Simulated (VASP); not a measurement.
# MnSbSe2I: magnetic orders

Wanted: the lowest of several collinear orders of MnSbSe2I. The start is a cell from a database of measured crystal structures.

Method: PBEsol, spin-polarised, from parallel moments; plane waves and PAW (I, Sb, Se, Mn_pv), in the first sound run; inputs show where later runs differ, in VASP 6.6.1.

### Step 1. Set-up

The structure is monoclinic, space group C2/m (No. 12). Conventional cell: a = 13.319 Å, b = 4.036 Å, c = 10.105 Å, α = 90.00°, β = 91.27°, γ = 90.00°. I has 2 Mn at 2.84 Å nearest. Nearest to Sb lie 5 Se at 2.60 to 3.15 Å. Nearest to Se lie 3 Sb at 2.60 to 3.15 Å and 2 Mn at 2.78 Å. Nearest to Se lie 2 Mn at 2.66 to 2.77 Å and 2 Sb at 2.73 Å. Mn has 2 Se at 2.77 Å and 4 I at 2.84 Å nearest. Nearest to Mn lie 6 Se at 2.66 to 2.78 Å. Farther neighbours and most contacts between anions are not listed.

Structure file:

```
I Sb Se Mn
1.0
     6.65950   -2.01795    0.00000
     6.65950    2.01795    0.00000
    -0.22397    0.00000   10.10252
I Sb Se Mn
2 2 4 2
Direct
  0.63664 0.63664 0.92290
  0.36336 0.36336 0.07710
  0.70615 0.70615 0.31524
  0.29385 0.29385 0.68476
  0.63890 0.63890 0.55477
  0.36110 0.36110 0.44523
  0.92558 0.92558 0.74199
  0.07442 0.07442 0.25801
  0.00000 0.00000 0.00000
  0.00000 0.00000 0.50000
```

### Step 2. Magnetic order, start order fm, signs ++

Each run starts from other signs of the moments at the same geometry and cutoff; gentle mixing helps it keep them. Any wave vector in a name is a fraction of the reciprocal vectors of the first cell as typed.

INCAR reads:

```
SYSTEM = MnSbSe2I
PREC = Normal
ENCUT = 350
EDIFF = 1E-06
NELM = 150
ISMEAR = 0
SIGMA = 0.05
LREAL = .FALSE.
ALGO = Normal
GGA = PS
NBANDS = 47
ISPIN = 2
MAGMOM = 0 0 0 0 0 0 0 0 4 4
LMAXMIX = 4
LORBIT = 11
LWAVE = .FALSE.
LCHARG = .TRUE.
KPAR = 2
AMIX = 0.2
BMIX = 1E-04
AMIX_MAG = 0.8
BMIX_MAG = 1E-04
```

POSCAR reads:

```
MnSbSe2I
1.0
    6.6595000000     -2.0179500000      0.0000000000
    6.6595000000      2.0179500000      0.0000000000
   -0.2239658708      0.0000000000     10.1025177203
I Sb Se Mn
2 2 4 2
Direct
    0.6366400000      0.6366400000      0.9229000000
    0.3633600000      0.3633600000      0.0771000000
    0.7061500000      0.7061500000      0.3152400000
    0.2938500000      0.2938500000      0.6847600000
    0.6389000000      0.6389000000      0.5547700000
    0.3611000000      0.3611000000      0.4452300000
    0.9255800000      0.9255800000      0.7419900000
    0.0744200000      0.0744200000      0.2580100000
    0.0000000000      0.0000000000      0.0000000000
    0.0000000000      0.0000000000      0.5000000000
```

KPOINTS reads:

```
Automatic mesh
0
Gamma
5 5 2
0 0 0
```

The projector-augmented-wave data sets are I, Sb, Se and Mn_pv (PBE family, release 64).

Run with:

```bash
$ mpirun -np 2 vasp_std
```

Output:

```text
[banner, memory and clock lines left out]
running    2 mpi-ranks, on    1 nodes
 distrk:  each k-point on    1 cores,    2 groups
 distr:  one band on    1 cores,    1 groups

 POSCAR found type information on POSCAR I SbSeMn
 POSCAR found :  4 types and      10 ions
|                                                                             |
|               ----> ADVICE to this user running VASP <----                  |
|                                                                             |
|     You enforced a specific xc type in the INCAR file but a different       |
|     [... a line on the potential file left out ...]
|     I HOPE YOU KNOW WHAT YOU ARE DOING!                                     |
|                                                                             |

 LDA part: xc-table for (Slater+PW92), standard interpolation
 POSCAR, INCAR and KPOINTS ok, starting setup
 FFT: planning ... GRIDC
 FFT: planning ... GRID_SOFT
 FFT: planning ... GRID
 WAVECAR not read
 entering main loop
       N       E                     dE             d eps       ncg     rms          rms(c)
DAV:   1     0.467383188183E+03    0.46738E+03   -0.27706E+04  3880   0.103E+03
DAV:   2    -0.499689748078E+01   -0.47238E+03   -0.45208E+03  3913   0.271E+02
DAV:   3    -0.513694222216E+02   -0.46373E+02   -0.45543E+02  4283   0.847E+01
DAV:   4    -0.528164054370E+02   -0.14470E+01   -0.14349E+01  4096   0.152E+01
DAV:   5    -0.528528050268E+02   -0.36400E-01   -0.36337E-01  4258   0.264E+00    0.158E+01
DAV:   6    -0.505937040001E+02    0.22591E+01   -0.15758E+01  4424   0.242E+01    0.149E+01
DAV:   7    -0.504869713668E+02    0.10673E+00   -0.14001E+00  4004   0.594E+00    0.105E+01
DAV:   8    -0.504025132732E+02    0.84458E-01   -0.46442E-01  4225   0.297E+00    0.674E+00
DAV:   9    -0.503763979133E+02    0.26115E-01   -0.15356E-01  3986   0.193E+00    0.305E+00
DAV:  10    -0.503734776214E+02    0.29203E-02   -0.50408E-02  4048   0.195E+00    0.743E-01
DAV:  11    -0.503722026767E+02    0.12749E-02   -0.84696E-03  4302   0.634E-01    0.438E-01
DAV:  12    -0.503715453204E+02    0.65736E-03   -0.36544E-03  4034   0.352E-01    0.267E-01
DAV:  13    -0.503714326059E+02    0.11271E-03   -0.82454E-04  4273   0.156E-01    0.155E-01
DAV:  14    -0.503714226842E+02    0.99216E-05   -0.22288E-04  4273   0.859E-02    0.698E-02
DAV:  15    -0.503714013555E+02    0.21329E-04   -0.10928E-04  4247   0.588E-02    0.383E-02
DAV:  16    -0.503714030664E+02   -0.17110E-05   -0.39669E-05  4097   0.316E-02    0.152E-02
DAV:  17    -0.503714019623E+02    0.11042E-05   -0.47883E-06  3964   0.191E-02    0.581E-03
DAV:  18    -0.503714016650E+02    0.29724E-06   -0.13804E-06  2169   0.478E-03
   1 F= -.50371402E+02 E0= -.50371402E+02  d E =-.367938E-12  mag=     9.9999
```

Wall time 2.6 min (2 MPI ranks of AMD EPYC 7R43, shared host); peak memory 0.7 GiB; 5.2 min of CPU time.

Lines that name or quote the potential files are left out of all logs, and their timing lines are given in words.

From OUTCAR (step 2):

```text
ion  position               nearest neighbor table
   1  0.637  0.637  0.923-   9 2.84   9 2.84
   2  0.363  0.363  0.077-   9 2.84   9 2.84
   3  0.706  0.706  0.315-   5 2.60   8 2.73   8 2.73   6 3.15   6 3.15
   4  0.294  0.294  0.685-   6 2.60   7 2.73   7 2.73   5 3.15   5 3.15
   5  0.639  0.639  0.555-   3 2.60  10 2.78  10 2.78   4 3.15   4 3.15
   6  0.361  0.361  0.445-   4 2.60  10 2.78  10 2.78   3 3.15   3 3.15
   7  0.926  0.926  0.742-  10 2.66   4 2.73   4 2.73   9 2.77
   8  0.074  0.074  0.258-  10 2.66   3 2.73   3 2.73   9 2.77
   9  0.000  0.000  0.000-   7 2.77   8 2.77   1 2.84   1 2.84   2 2.84   2 2.84
  10  0.000  0.000  0.500-   7 2.66   8 2.66   5 2.78   5 2.78   6 2.78   6 2.78

  LATTYP: Found a base centered monoclinic cell.
 ALAT       =    13.3190000000
 B/A-ratio  =     0.3030182446
 C/A-ratio  =     0.7586905924
 COS(beta)  =    -0.0221638665

 Subroutine GETGRP returns: Found  4 space group operations
 (whereof  4 operations were pure point group operations)

The static configuration has the point symmetry C_2h.

 Found     18 irreducible k-points:

   k-points           NKPTS =     18   k-points in BZ     NKDIM =     18   number of bands    NBANDS=     47

   dimension x,y,z NGX =    32 NGY =   32 NGZ =   48
   dimension x,y,z NGXF=    64 NGYF=   64 NGZF=   96

   ENCUT  =  350.0 eV  25.72 Ry    5.07 a.u.  10.61 10.61 15.41*2*pi/ulx,y,z

   NELECT =      74.0000    total number of electrons

 k-points in reciprocal lattice and weights: Automatic mesh
   0.00000000  0.00000000  0.00000000       0.020
   0.20000000  0.00000000 -0.00000000       0.080
   0.40000000  0.00000000  0.00000000       0.080
   0.20000000  0.20000000 -0.00000000       0.040
   0.40000000  0.20000000 -0.00000000       0.080
  -0.40000000  0.20000000 -0.00000000       0.080
  -0.20000000  0.20000000  0.00000000       0.040
   0.40000000  0.40000000  0.00000000       0.040
  -0.40000000  0.40000000  0.00000000       0.040
[...]
0.40000000  0.40000000  0.50000000       0.040
  -0.40000000  0.40000000  0.50000000       0.040

 average (electrostatic) potential at core
       1 -90.8149       2 -90.8149       3 -88.4418       4 -88.4418       5 -53.3510
       6 -53.3510       7 -53.5148       8 -53.5148       9 -69.8308      10 -69.8628

 E-fermi :   5.1070

 spin component 1
 k-point     1 :       0.0000    0.0000    0.0000
  band No.  band energies     occupation
    ...
     38       3.6136      1.00000
     39       3.7412      1.00000
     40       3.9226      1.00000
     41       4.4099      1.00000
     42       4.4105      1.00000
     43       5.6862      0.00000
     44       6.0391      0.00000
     45       6.8069      0.00000
     46       6.8267      0.00000
     47       7.7503      0.00000

 k-point     2 :       0.2000    0.0000   -0.0000
  band No.  band energies     occupation
    ...
     38       3.5673      1.00000
     39       4.0274      1.00000
     40       4.3973      1.00000
     41       4.5630      1.00000
     42       4.8549      1.00000
     43       6.2989      0.00000
     44       6.7263      0.00000
     45       6.7973      0.00000
     46       7.0372      0.00000
     47       7.1291      0.00000

 k-point     3 :       0.4000    0.0000    0.0000
  band No.  band energies     occupation
    ...
     38       3.0658      1.00000
     39       3.4207      1.00000
     40       4.1312      1.00000
     41       4.3009      1.00000
     42       4.7159      1.00000
     43       6.3911      0.00000
     44       6.8580      0.00000
     45       7.0206      0.00000
     46       7.1640      0.00000
     47       7.4862      0.00000

 k-point     4 :       0.2000    0.2000   -0.0000
  band No.  band energies     occupation
    ...
     38       3.6929      1.00000
     39       4.0978      1.00000
     40       4.1179      1.00000
     41       4.5653      1.00000
     42       4.5705      1.00000
     43       5.5173      0.00000
     44       6.1523      0.00000
     45       6.7043      0.00000
     46       6.8225      0.00000
     47       7.4479      0.00000

 k-point     5 :       0.4000    0.2000   -0.0000
  band No.  band energies     occupation
    ...
     38       3.4340      1.00000
     39       3.7169      1.00000
     40       4.1452      1.00000
     41       4.3564      1.00000
     42       4.8525      1.00000
     43       6.2727      0.00000
     44       6.6856      0.00000
     45       6.9006      0.00000
     46       7.0222      0.00000
     47       7.4589      0.00000

 k-point     6 :      -0.4000    0.2000   -0.0000
  band No.  band energies     occupation
    ...
     38       2.9439      1.00000
     39       3.3595      1.00000
     40       3.8073      1.00000
     41       4.1368      1.00000
     42       4.6408      1.00000
     43       6.6658      0.00000
     44       6.8924      0.00000
     45       7.0776      0.00000
     46       7.3231      0.00000
     47       7.3827      0.00000

  Total       -2.4286290     -2.6089945     -2.1136294      0.0000000      0.0000000     -0.3360301
  in kB      -14.3304594    -15.3947308    -12.4717612      0.0000000      0.0000000     -1.9827917
  external PRESSURE =     -14.0656505 kB  Pullay stress =       0.0000000 kB

  energy-cutoff  :      350.00
  volume of cell :      271.53
      direct lattice vectors                 reciprocal lattice vectors
     6.659500000 -2.017950000  0.000000000     0.075080712 -0.247776209  0.001664488
     6.659500000  2.017950000  0.000000000     0.075080712  0.247776209  0.001664488
    -0.223965871  0.000000000 10.102517720     0.000000000  0.000000000  0.098985226

 POSITION                                       TOTAL-FORCE (eV/Angst)
 -----------------------------------------------------------------------------------
      8.27271      0.00000      9.32361        -0.235304     -0.000000      0.089073
      4.82232      0.00000      0.77890         0.235304     -0.000000     -0.089073
      9.33461      0.00000      3.18472         0.353985     -0.000000     -0.070348
      3.76043      0.00000      6.91780        -0.353985     -0.000000      0.070348
      8.38526      0.00000      5.60457        -0.261069     -0.000000      0.199071
      4.70977      0.00000      4.49794         0.261069     -0.000000     -0.199071
     12.16162      0.00000      7.49597         0.301790     -0.000000      0.016083
      0.93341      0.00000      2.60655        -0.301790     -0.000000     -0.016083
      0.00000      0.00000      0.00000         0.000000     -0.000000      0.000000
     -0.11198      0.00000      5.05126         0.000000      0.000000      0.000000
 -----------------------------------------------------------------------------------
    total drift:                               -0.000000     -0.000000      0.000000

  FREE ENERGIE OF THE ION-ELECTRON SYSTEM (eV)
  ---------------------------------------------------
  free  energy   TOTEN  =       -50.3714016650 eV

  energy  without entropy=      -50.3714016650  energy(sigma->0) =      -50.37140167

 total charge
# of ion       s       p       d       tot
------------------------------------------
    1        1.510   2.764   0.019   4.293
    2        1.510   2.764   0.019   4.293
    3        1.288   0.950   0.057   2.295
    4        1.288   0.950   0.057   2.295
    5        1.475   2.305   0.030   3.810
    6        1.475   2.305   0.030   3.810
    7        1.473   2.314   0.030   3.817
    8        1.473   2.314   0.030   3.817
    9        0.220   6.158   4.916  11.294
   10        0.228   6.159   4.904  11.291
--------------------------------------------------
tot         11.940  28.982  10.093  51.015

 magnetization (x)
# of ion       s       p       d       tot
------------------------------------------
    1        0.007   0.064   0.005   0.076
    2        0.007   0.064   0.005   0.076
    3        0.004   0.043   0.003   0.050
    4        0.004   0.043   0.003   0.050
    5        0.010   0.035   0.005   0.050
    6        0.010   0.035   0.005   0.050
    7        0.011   0.027   0.006   0.043
    8        0.011   0.027   0.006   0.043
    9        0.037   0.030   4.234   4.301
   10        0.039   0.032   4.214   4.285
--------------------------------------------------
tot          0.142   0.399   8.485   9.027

[... 6 further parts left out ...]
```

The magnetic state follows from one typed start and may not be the lowest. The gap is read on the k-mesh alone, so it is an upper bound where the band edges lie off the mesh. LASPH is off, so gradient terms of the non-spherical density inside the spheres are left out; for open d or f shells this can shift gaps and moments. The PAW data sets were made with PBE, which is usual practice but a small mismatch for other functionals.

A gap read on the k-mesh alone can miss the band edges.

Numbers from this step:

```yaml
electronic_cycles: 18
electrons: 74
free_energy_toten: -50.3714 eV
fermi_energy: 5.107 eV
moment_of_the_cell_from_the_last_line_of_the_log: 10.000 μB
metallic: no
gap_on_the_k_mesh: 0.4795 eV
least_direct_gap_on_the_k_mesh: 0.4795 eV
```

Spin moment in the PAW sphere by atom:

```csv
atom,spin moment in the PAW sphere (μB)
I1,0.08
I2,0.08
Sb3,0.05
Sb4,0.05
Se5,0.05
Se6,0.05
Se7,0.04
Se8,0.04
Mn9,4.30
Mn10,4.29
```

Force by atom:

```
atom  x (eV/Å)  y (eV/Å)  z (eV/Å)   size
  I1    -0.235     0.000     0.089  0.252
  I2     0.235     0.000    -0.089  0.252
 Sb3     0.354     0.000    -0.070  0.361
 Sb4    -0.354     0.000     0.070  0.361
 Se5    -0.261     0.000     0.199  0.328
 Se6     0.261     0.000    -0.199  0.328
 Se7     0.302     0.000     0.016  0.302
 Se8    -0.302     0.000    -0.016  0.302
 Mn9     0.000     0.000     0.000  0.000
Mn10     0.000     0.000     0.000  0.000
```

Spin density in the ac plane of the conventional cell at fractional y = 0.000, with atoms of I and Sb and Se and Mn within 0.2 Å of it.

Values in e/Å³, 13 rows by 16 columns, each cell a mean:
```
1.7 0.1 0.0 0.0 0.0 0.0 0.0 0.0 0.0 0.0 0.0 0.0 0.0 0.0 0.0 1.2
0.1 0.0 0.0 0.0 0.0 0.0 0.0 0.0 0.0 0.0 0.0 0.0 0.0 0.0 0.0 0.0
0.0 0.0 0.0 0.0 0.0 0.0 0.0 0.0 0.0 0.0 0.0 0.0 0.0 0.0 0.0 0.0
0.0 0.0 0.0 0.0 0.0 0.0 0.0 0.0 0.0 0.0 0.0 0.0 0.0 0.0 0.0 0.0
0.0 0.0 0.0 0.0 0.0 0.0 0.0 0.0 0.0 0.0 0.0 0.0 0.0 0.0 0.0 0.0
0.8 0.1 0.0 0.0 0.0 0.0 0.0 0.0 0.0 0.0 0.0 0.0 0.0 0.0 0.0 0.5
3.3 0.1 0.0 0.0 0.0 0.0 0.0 0.0 0.0 0.0 0.0 0.0 0.0 0.0 0.1 2.2
0.3 0.0 0.0 0.0 0.0 0.0 0.0 0.0 0.0 0.0 0.0 0.0 0.0 0.0 0.0 0.3
0.0 0.0 0.0 0.0 0.0 0.0 0.0 0.0 0.0 0.0 0.0 0.0 0.0 0.0 0.0 0.0
0.0 0.0 0.0 0.0 0.0 0.0 0.0 0.0 0.0 0.0 0.0 0.0 0.0 0.0 0.0 0.0
0.0 0.0 0.0 0.0 0.0 0.0 0.0 0.0 0.0 0.0 0.0 0.0 0.0 0.0 0.0 0.0
0.1 0.0 0.0 0.0 0.0 0.0 0.0 0.0 0.0 0.0 0.0 0.0 0.0 0.0 0.0 0.1
2.6 0.1 0.0 0.0 0.0 0.0 0.0 0.0 0.0 0.0 0.0 0.0 0.0 0.0 0.0 1.8
```
Columns run along a (13.3 Å), rows up along c (10.1 Å), edges of the conventional cell, whose origin can differ from the input's. Atoms in or near the plane, at fractional coordinates: I at (0.64, 0.92), I at (0.36, 0.08), Sb at (0.71, 0.32), Sb at (0.29, 0.68), Se at (0.64, 0.55), Se at (0.36, 0.45), Se at (0.93, 0.74), Se at (0.07, 0.26), Mn at (0.00, 0.00), Mn at (0.00, 0.50).

Valence density in the ac plane of the conventional cell at fractional y = 0.000, with atoms of I and Sb and Se and Mn within 0.2 Å of it. It is the smooth field of the valence electrons, not physical close to the nuclei.

Ten steps, logarithmic in the rise over the least value, from '0' (0 e/Å³) to '9' (15 e/Å³), each cell a mean:
```
97433333333344443333344434443333333369
65333333333333333333344203443333333345
33333333333333333333344334443333333333
33333333333333333333334444433333334443
33333333333333333333333343333333344444
43333333334433333333333333333333444344
43333333343333333333333333333333444344
33333333332133333333333333333333344444
33333333333333333333333444433333334443
43333333333444333333334444443333333334
76433333333444433333344424443333333357
98533333333444444333344444443333333479
97433333333443344333334444433333333369
65333333333443344333333344433333333345
33333333333444444333333334333333333333
34444333333344433333333333323333333333
44444433333333333333333333223433333333
44334433333333333333333333334333333333
44444433333333333333333333333333333333
34444333333344443333333333333333333333
33333333333444444333333333333333333333
43333333333442244333333333333333333333
76433333333442244333333333333333333357
98533333333444444333334444433333333479
```
Columns run along a (13.3 Å), rows up along c (10.1 Å), edges of the conventional cell, whose origin can differ from the input's. Atoms in or near the plane, at fractional coordinates: I at (0.64, 0.92), I at (0.36, 0.08), Sb at (0.71, 0.32), Sb at (0.29, 0.68), Se at (0.64, 0.55), Se at (0.36, 0.45), Se at (0.93, 0.74), Se at (0.07, 0.26), Mn at (0.00, 0.00), Mn at (0.00, 0.50).

The largest moment at the end is 4.30 μB, and the moments of the cell sum to 10.00 μB.

[end of part 1 of 2]

[Lines on the potential files, build, host, timing and source positions are cut from VASP's logs without a mark.]

[Logs are printed without paths, hosts, clocks, repeated set-up lines and the standing remarks that a program may print on its own settings, such as how far it seeks lower states.]

[Hosts, paths, dates, database ids (printed as entryN), source tags and the programs' standing remarks are cut or masked in the printed files.]

[Runs that stopped without an error message from VASP are left out.]

[In band tables of VASP the shares of atoms and orbitals are scaled to a sum of 1 inside the atoms' spheres.]
